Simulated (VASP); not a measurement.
# NaWO3 (P4/mmm) in VASP: further runs, part 3 of 3

VASP 6.6.1. Earlier steps stand in the parts before.

## (5) Single point, PBEsol (strain +0.0200 x Voigt [0, 1, 0, 0, 0, 0])

Contents of INCAR:

```
SYSTEM = NaWO3
ALGO = Normal
EDIFF = 1E-6
ENCUT = 520
GGA = PS
ISIF = 2
ISMEAR = 0
LASPH = .True.
LCHARG = .False.
LREAL = .False.
LWAVE = .False.
NBANDS = 28
NELM = 100
PREC = Accurate
SIGMA = 0.15
```

Contents of KPOINTS:

```
k-points
0
Gamma
  12 12 12
  0 0 0
```

Contents of POSCAR:

```
NaWO3
1.0
    3.8500000000      0.0000000000      0.0000000000
    0.0000000000      3.9270000000      0.0000000000
    0.0000000000      0.0000000000      3.8500000000
Na W O
1 1 3
Direct
    0.0000000000      0.0000000000      0.0000000000
    0.5000000000      0.5000000000      0.5000000000
    0.5000000000      0.5000000000      0.0000000000
    0.0000000000      0.5000000000      0.5000000000
    0.5000000000      0.0000000000      0.5000000000
```

Potentials or basis: VASP PAW PBE potentials, release 64 (Na_pv, W_sv, O).

The run is started by

```sh
$ cat potpaw_PBE.64/Na_pv/POTCAR potpaw_PBE.64/W_sv/POTCAR potpaw_PBE.64/O/POTCAR > POTCAR
$ mpirun -np 1 vasp_std > vasp.out
```

OUTCAR:

```text
SYSTEM = NaWO3
   EDIFF = 1E-6
   ENCUT = 520
   GGA = PS
   ISIF = 2
   ISMEAR = 0
   LASPH = .True.
   LREAL = .False.
   NELM = 100
   PREC = Accurate

 ion  position               nearest neighbor table
   1  0.000  0.000  0.000-
   2  0.500  0.500  0.500-   3 1.93   4 1.93   3 1.93   4 1.93   5 1.96   5 1.96
   3  0.500  0.500  0.000-   2 1.93   2 1.93
   4  0.000  0.500  0.500-   2 1.93   2 1.93
   5  0.500  0.000  0.500-   2 1.96   2 1.96

  LATTYP: Found a simple tetragonal cell.
 ALAT       =     3.8500000000
 C/A-ratio  =     1.0200000000

  Lattice vectors:

 A1 = (  -3.8500000000,   0.0000000000,   0.0000000000)
 A2 = (   0.0000000000,   0.0000000000,   3.8500000000)
 A3 = (   0.0000000000,   3.9270000000,   0.0000000000)

Analysis of symmetry for initial positions (statically):
=====================================================================
 Subroutine PRICEL returns:
 Original cell was already a primitive cell.

 Routine SETGRP: Setting up the symmetry group for a
 simple tetragonal supercell.

 Subroutine GETGRP returns: Found 16 space group operations
 (whereof 16 operations were pure point group operations)
 out of a pool of 16 trial point group operations.

The static configuration has the point symmetry D_4h.

Analysis of symmetry for dynamics (positions and initial velocities):
=====================================================================
 Subroutine PRICEL returns:
 Original cell was already a primitive cell.

 Routine SETGRP: Setting up the symmetry group for a
 simple tetragonal supercell.

 Subroutine GETGRP returns: Found 16 space group operations
 (whereof 16 operations were pure point group operations)
 out of a pool of 16 trial point group operations.

The dynamic configuration has the point symmetry D_4h.

 Subroutine INISYM returns: Found 16 space group operations
 (whereof 16 operations are pure point group operations),
 and found     1 'primitive' translations

----------------------------------------------------------------------------------------

                                     Primitive cell

  volume of cell :      58.2080

  direct lattice vectors                    reciprocal lattice vectors
     3.850000000  0.000000000  0.000000000     0.259740260  0.000000000  0.000000000
     0.000000000  3.927000000  0.000000000     0.000000000  0.254647313  0.000000000
     0.000000000  0.000000000  3.850000000     0.000000000  0.000000000  0.259740260

  length of vectors
     3.850000000  3.927000000  3.850000000     0.259740260  0.254647313  0.259740260

  position of ions in fractional coordinates (direct lattice)
     0.000000000  0.000000000  0.000000000
     0.500000000  0.500000000  0.500000000
     0.500000000  0.500000000  0.000000000
     0.000000000  0.500000000  0.500000000
     0.500000000  0.000000000  0.500000000

  ion indices of the primitive-cell ions
   primitive index   ion index
                 1           1
                 2           2
                 3           3
[... 22 lines left out ...]
     0.000000000  0.000000000  0.000000000

 Subroutine IBZKPT returns following result:
 ===========================================

 Found    196 irreducible k-points:

 Following reciprocal coordinates:
            Coordinates               Weight
  0.000000  0.000000  0.000000      1.000000
  0.083333  0.000000  0.000000      4.000000
  0.166667  0.000000  0.000000      4.000000
  0.250000  0.000000  0.000000      4.000000
  0.333333  0.000000  0.000000      4.000000
  0.416667  0.000000  0.000000      4.000000
[... 16 lines left out ...]
  0.083333  0.250000  0.000000      8.000000
  0.166667  0.250000  0.000000      8.000000
 [... further k-points ...]
   k-points           NKPTS =    196   k-points in BZ     NKDIM =    196   number of bands    NBANDS=     28
   number of dos      NEDOS =    301   number of ions     NIONS =      5
   total plane-waves  NPLWV =  27000
   dimension x,y,z NGX =    30 NGY =   30 NGZ =   30
   dimension x,y,z NGXF=    60 NGYF=   60 NGZF=   60
   ions per type =               1   1   3
   NGX,Y,Z   is equivalent  to a cutoff of  12.95, 12.70, 12.95 a.u.
   NGXF,Y,Z  is equivalent  to a cutoff of  25.91, 25.40, 25.91 a.u.
 SYSTEM =  NaWO3
   PREC   = accura    normal or accurate (medium, high low for compatibility)
   ISTART =      0    job   : 0-new  1-cont  2-samecut
   ICHARG =      2    charge: 1-file 2-atom 10-const
   ISPIN  =      1    spin polarized calculation?
   LNONCOLLINEAR =      F non collinear calculations
   LSORBIT =      F    spin-orbit coupling
   LASPH  =      T    aspherical Exc in radial PAW
   ENCUT  =  520.0 eV  38.22 Ry    6.18 a.u.   7.16  7.30  7.16*2*pi/ulx,y,z
   NELM   =    100;   NELMIN=  2; NELMDL= -5     # of ELM steps
   EDIFF  = 0.1E-05   stopping-criterion for ELM
   LREAL  =      F    real-space projection
   EDIFFG = 0.1E-04   stopping-criterion for IOM
   NSW    =      0    number of steps for IOM
   IBRION =     -1    ionic relax: 0-MD 1-quasi-New 2-CG
   NFREE  =      0    steps in history (QN), initial steepest desc. (CG)
   ISIF   =      2    stress and relaxation
   ISYM   =      2    0-nonsym 1-usesym 2-fastsym
   POTIM  = 0.5000    time-step for ionic-motion
   TEBEG  =    0.0;   TEEND  =   0.0 temperature during run
   PSTRESS=    0.0 pullay stress
   NELECT =      39.0000    total number of electrons
   NUPDOWN=      -1.0000    fix difference up-down
   EMIN   =  10.00;   EMAX   =-10.00  energy-range for DOS
   EFERMI =   0.00;   METHOD = LEGACY
   ISMEAR =     0;   SIGMA  =   0.15  broadening in eV -4-tet -1-fermi 0-gaus
   EFERMI_NEDOS =   21; number of points for ismear=-14 and -15
   IALGO  =     38    algorithm
   IMIX   =      4    mixing-type and parameters
     AMIX     =   0.40;   BMIX     =  1.00
     AMIX_MAG =   1.60;   BMIX_MAG =  1.00
  volume/ion in A,a.u.               =      11.64        78.56
  Fermi-wavevector in a.u.,A,eV,Ry     =   1.432525  2.707080 27.920900  2.052128
  Thomas-Fermi vector in A             =   2.552143
   LORBIT       =      0    0 simple, 1 ext, 2 COOP (PROOUT), +10 PAW based schemes
   GGA     = PS    functional components
   LHFCALC =     F    Hartree Fock is set to
   AEXX    =    0.0000 exact exchange contribution
   IVDW    =     0    specifies the selected vdW correction
   LEPSILON=     F    determine dielectric tensor
   LRPA    =     F    only Hartree local field effects (RPA)
 non-spin polarized calculation
 Gauss-broadening in eV      SIGMA  =   0.15
  energy-cutoff  :      520.00
  volume of cell :       58.21
 maximum number of plane-waves:      1586
 NGX is ok and might be reduce to    30
   NGX = 15   NGY = 15   NGZ = 15

 number of electron      39.0000029 magnetization

 Free energy of the ion-electron system (eV)
  ---------------------------------------------------
  ext. energy  EPLUGINS =         0.00000000
  ---------------------------------------------------
  free energy    TOTEN  =       -41.62217258 eV

  energy without entropy =      -41.61309339  energy(sigma->0) =      -41.61763298

 E-fermi :   6.0225     XC(G=0): -11.0121

 val. band max:        6.0155391103   @ k =   0.1667   0.3333   0.1667
 cond. band min:       6.0354332873   @ k =   0.1667   0.4167   0.1667
 fundamental gap:      0.0198941770
 Fermi energy:         6.0225191562

 k-point     1 :       0.0000    0.0000    0.0000
  band No.  band energies     occupation
      1     -70.1658      2.00000
      2     -34.4598      2.00000
      3     -34.4598      2.00000
      4     -34.4135      2.00000
      5     -18.4314      2.00000
      6     -18.4239      2.00000
[... 733 lines left out ...]
     27      14.9527      0.00000
     28      16.8700      0.00000

 [... further k-points ...]

------------------------ aborting loop because EDIFF is reached ----------------------------------------

  FORCE on cell =-STRESS in cart. coord.  units (eV):
  Direction    XX          YY          ZZ          XY          YZ          ZX
  --------------------------------------------------------------------------------------
  -------------------------------------------------------------------------------------
  Total        1.5643145     -1.4745315      1.5643145      0.0000000      0.0000000      0.0000000
  in kB       43.0578453    -40.5865619     43.0578453      0.0000000      0.0000000      0.0000000
  external PRESSURE =      15.1763763 kB  Pullay stress =       0.0000000 kB

 VOLUME and BASIS-vectors are now :
 -----------------------------------------------------------------------------
  energy-cutoff  :      520.00
  volume of cell :       58.21
      direct lattice vectors                 reciprocal lattice vectors
     3.850000000  0.000000000  0.000000000     0.259740260  0.000000000  0.000000000
     0.000000000  3.927000000  0.000000000     0.000000000  0.254647313  0.000000000
     0.000000000  0.000000000  3.850000000     0.000000000  0.000000000  0.259740260

 POSITION                                       TOTAL-FORCE (eV/Angst)
 -----------------------------------------------------------------------------------
      0.00000      0.00000      0.00000         0.000000      0.000000      0.000000
      1.92500      1.96350      1.92500         0.000000      0.000000      0.000000
      1.92500      1.96350      0.00000         0.000000      0.000000      0.000000
      0.00000      1.96350      1.92500         0.000000      0.000000      0.000000
      1.92500      0.00000      1.92500         0.000000      0.000000      0.000000
 -----------------------------------------------------------------------------------
    total drift:                                0.000000      0.000000     -0.000000

  FREE ENERGIE OF THE ION-ELECTRON SYSTEM (eV)
  ---------------------------------------------------
  free  energy   TOTEN  =       -41.6221725812 eV

  energy  without entropy=      -41.6130933873  energy(sigma->0) =      -41.61763298
```

OSZICAR:

```text
N       E                     dE             d eps       ncg     rms          rms(c)
DAV:   1     0.431276404517E+03    0.43128E+03   -0.21712E+04 11668   0.160E+03
DAV:   2    -0.116931860438E+02   -0.44297E+03   -0.42596E+03 11932   0.471E+02
DAV:   3    -0.475793861284E+02   -0.35886E+02   -0.35360E+02 12912   0.134E+02
DAV:   4    -0.483382723838E+02   -0.75889E+00   -0.75516E+00 13116   0.205E+01
DAV:   5    -0.483479767791E+02   -0.97044E-02   -0.97021E-02 12776   0.249E+00    0.434E+01
DAV:   6    -0.418997136266E+02    0.64483E+01   -0.23581E+01 12828   0.417E+01    0.125E+01
DAV:   7    -0.417010845337E+02    0.19863E+00   -0.15700E+00 12400   0.896E+00    0.112E+01
DAV:   8    -0.416486050960E+02    0.52479E-01   -0.31867E-01 12700   0.550E+00    0.493E+00
DAV:   9    -0.416264320036E+02    0.22173E-01   -0.25781E-02 12084   0.151E+00    0.158E+00
DAV:  10    -0.416223753998E+02    0.40566E-02   -0.21631E-02 12524   0.114E+00    0.360E-01
DAV:  11    -0.416222042795E+02    0.17112E-03   -0.97582E-04 12560   0.233E-01    0.108E-01
DAV:  12    -0.416221868403E+02    0.17439E-04   -0.90333E-05 12468   0.765E-02    0.114E-01
DAV:  13    -0.416221727644E+02    0.14076E-04   -0.43073E-05 12520   0.634E-02    0.129E-02
DAV:  14    -0.416221725812E+02    0.18315E-06   -0.38950E-06 12244   0.167E-02
   1 F= -.41622173E+02 E0= -.41617633E+02  d E =-.907919E-02
```

Run time: 2.5 min. Hardware: 1 thread of Intel Xeon 6975P-C (Granite Rapids), shared host; peak memory 0.38 GiB.

What came out:

```yaml
Free_energy: -41.6222 eV
Pressure: 1.5 GPa
Band_gap_on_the_k_mesh: zero (an odd number of electrons rules out a gap without spin polarisation)
```

Stress tensor (GPa, compression positive):
```
 4.31  0.00  0.00
 0.00 -4.06  0.00
 0.00  0.00  4.31
```

Levels at points of the mesh, in eV from the Fermi level:
```
           k point  band 16  band 17  band 18  band 19  band 20  band 21  band 22  band 23
(0.00, 0.00, 0.00)    -4.09    -3.82    -3.81    -3.81    -1.57    -1.57    -1.57     2.13
(0.50, 0.00, 0.00)    -5.42    -4.50    -3.92    -3.85    -1.48     1.69     1.70     3.14
(0.00, 0.50, 0.00)    -5.54    -4.56    -3.93    -3.93    -1.49     1.43     1.43     3.43
(0.50, 0.50, 0.00)    -5.04    -5.02    -4.89    -2.95     1.46     1.72     2.90     4.63
(0.50, 0.00, 0.50)    -4.87    -4.86    -4.86    -2.97     1.74     1.74     3.08     4.12
(0.50, 0.50, 0.50)    -8.03    -2.96    -2.93    -2.93     2.94     2.94     3.11     4.78
```

Caveat: the cell differs from its parent crystal (strain +0.0200 x Voigt [0, 1, 0, 0, 0, 0]); the stress differs along the axes, from -4 to 4 GPa; the PAW data sets were made with another functional, which shifts forces and pressure a little; spin-orbit coupling is left out, which moves the levels of the heavy elements; an odd number of electrons without spin polarisation forces a metal; a magnetic or distorted state may lie lower.

## (6) The runs side by side

```csv
cell,gap on the mesh (eV),pressure (GPa)
"a = 3.850, b = 3.889 Å, 5 atoms",none,3.7
"a = 3.850, b = 3.908 Å, 5 atoms",none,2.6
"a = 3.850, b = 3.917 Å, 5 atoms",none,2.0
"a = 3.850, b = 3.927 Å, 5 atoms",none,1.5
```

Alike in all rows: task single point; level PBEsol; potentials or basis VASP PAW PBE potentials, release 64 (Na_pv, W_sv, O); no spin polarisation; k mesh 12 × 12 × 12; cutoff (eV) 520; smearing gaussian 0.15 eV.

Caveats: the PAW data sets were made with another functional, which shifts forces and pressure a little; spin-orbit coupling is left out, which moves the levels of the heavy elements; an odd number of electrons without spin polarisation forces a metal; a magnetic or distorted state may lie lower; the cell stands under pressure (at least some runs); the stress differs along the axes, from -2 to 5 GPa (at least some runs); the stress differs along the axes, from -3 to 5 GPa (at least some runs).

Absolute energies hang on the potentials; compare differences alone.

The gap in the log of VASP goes by the Fermi energy; the results here count the filled bands.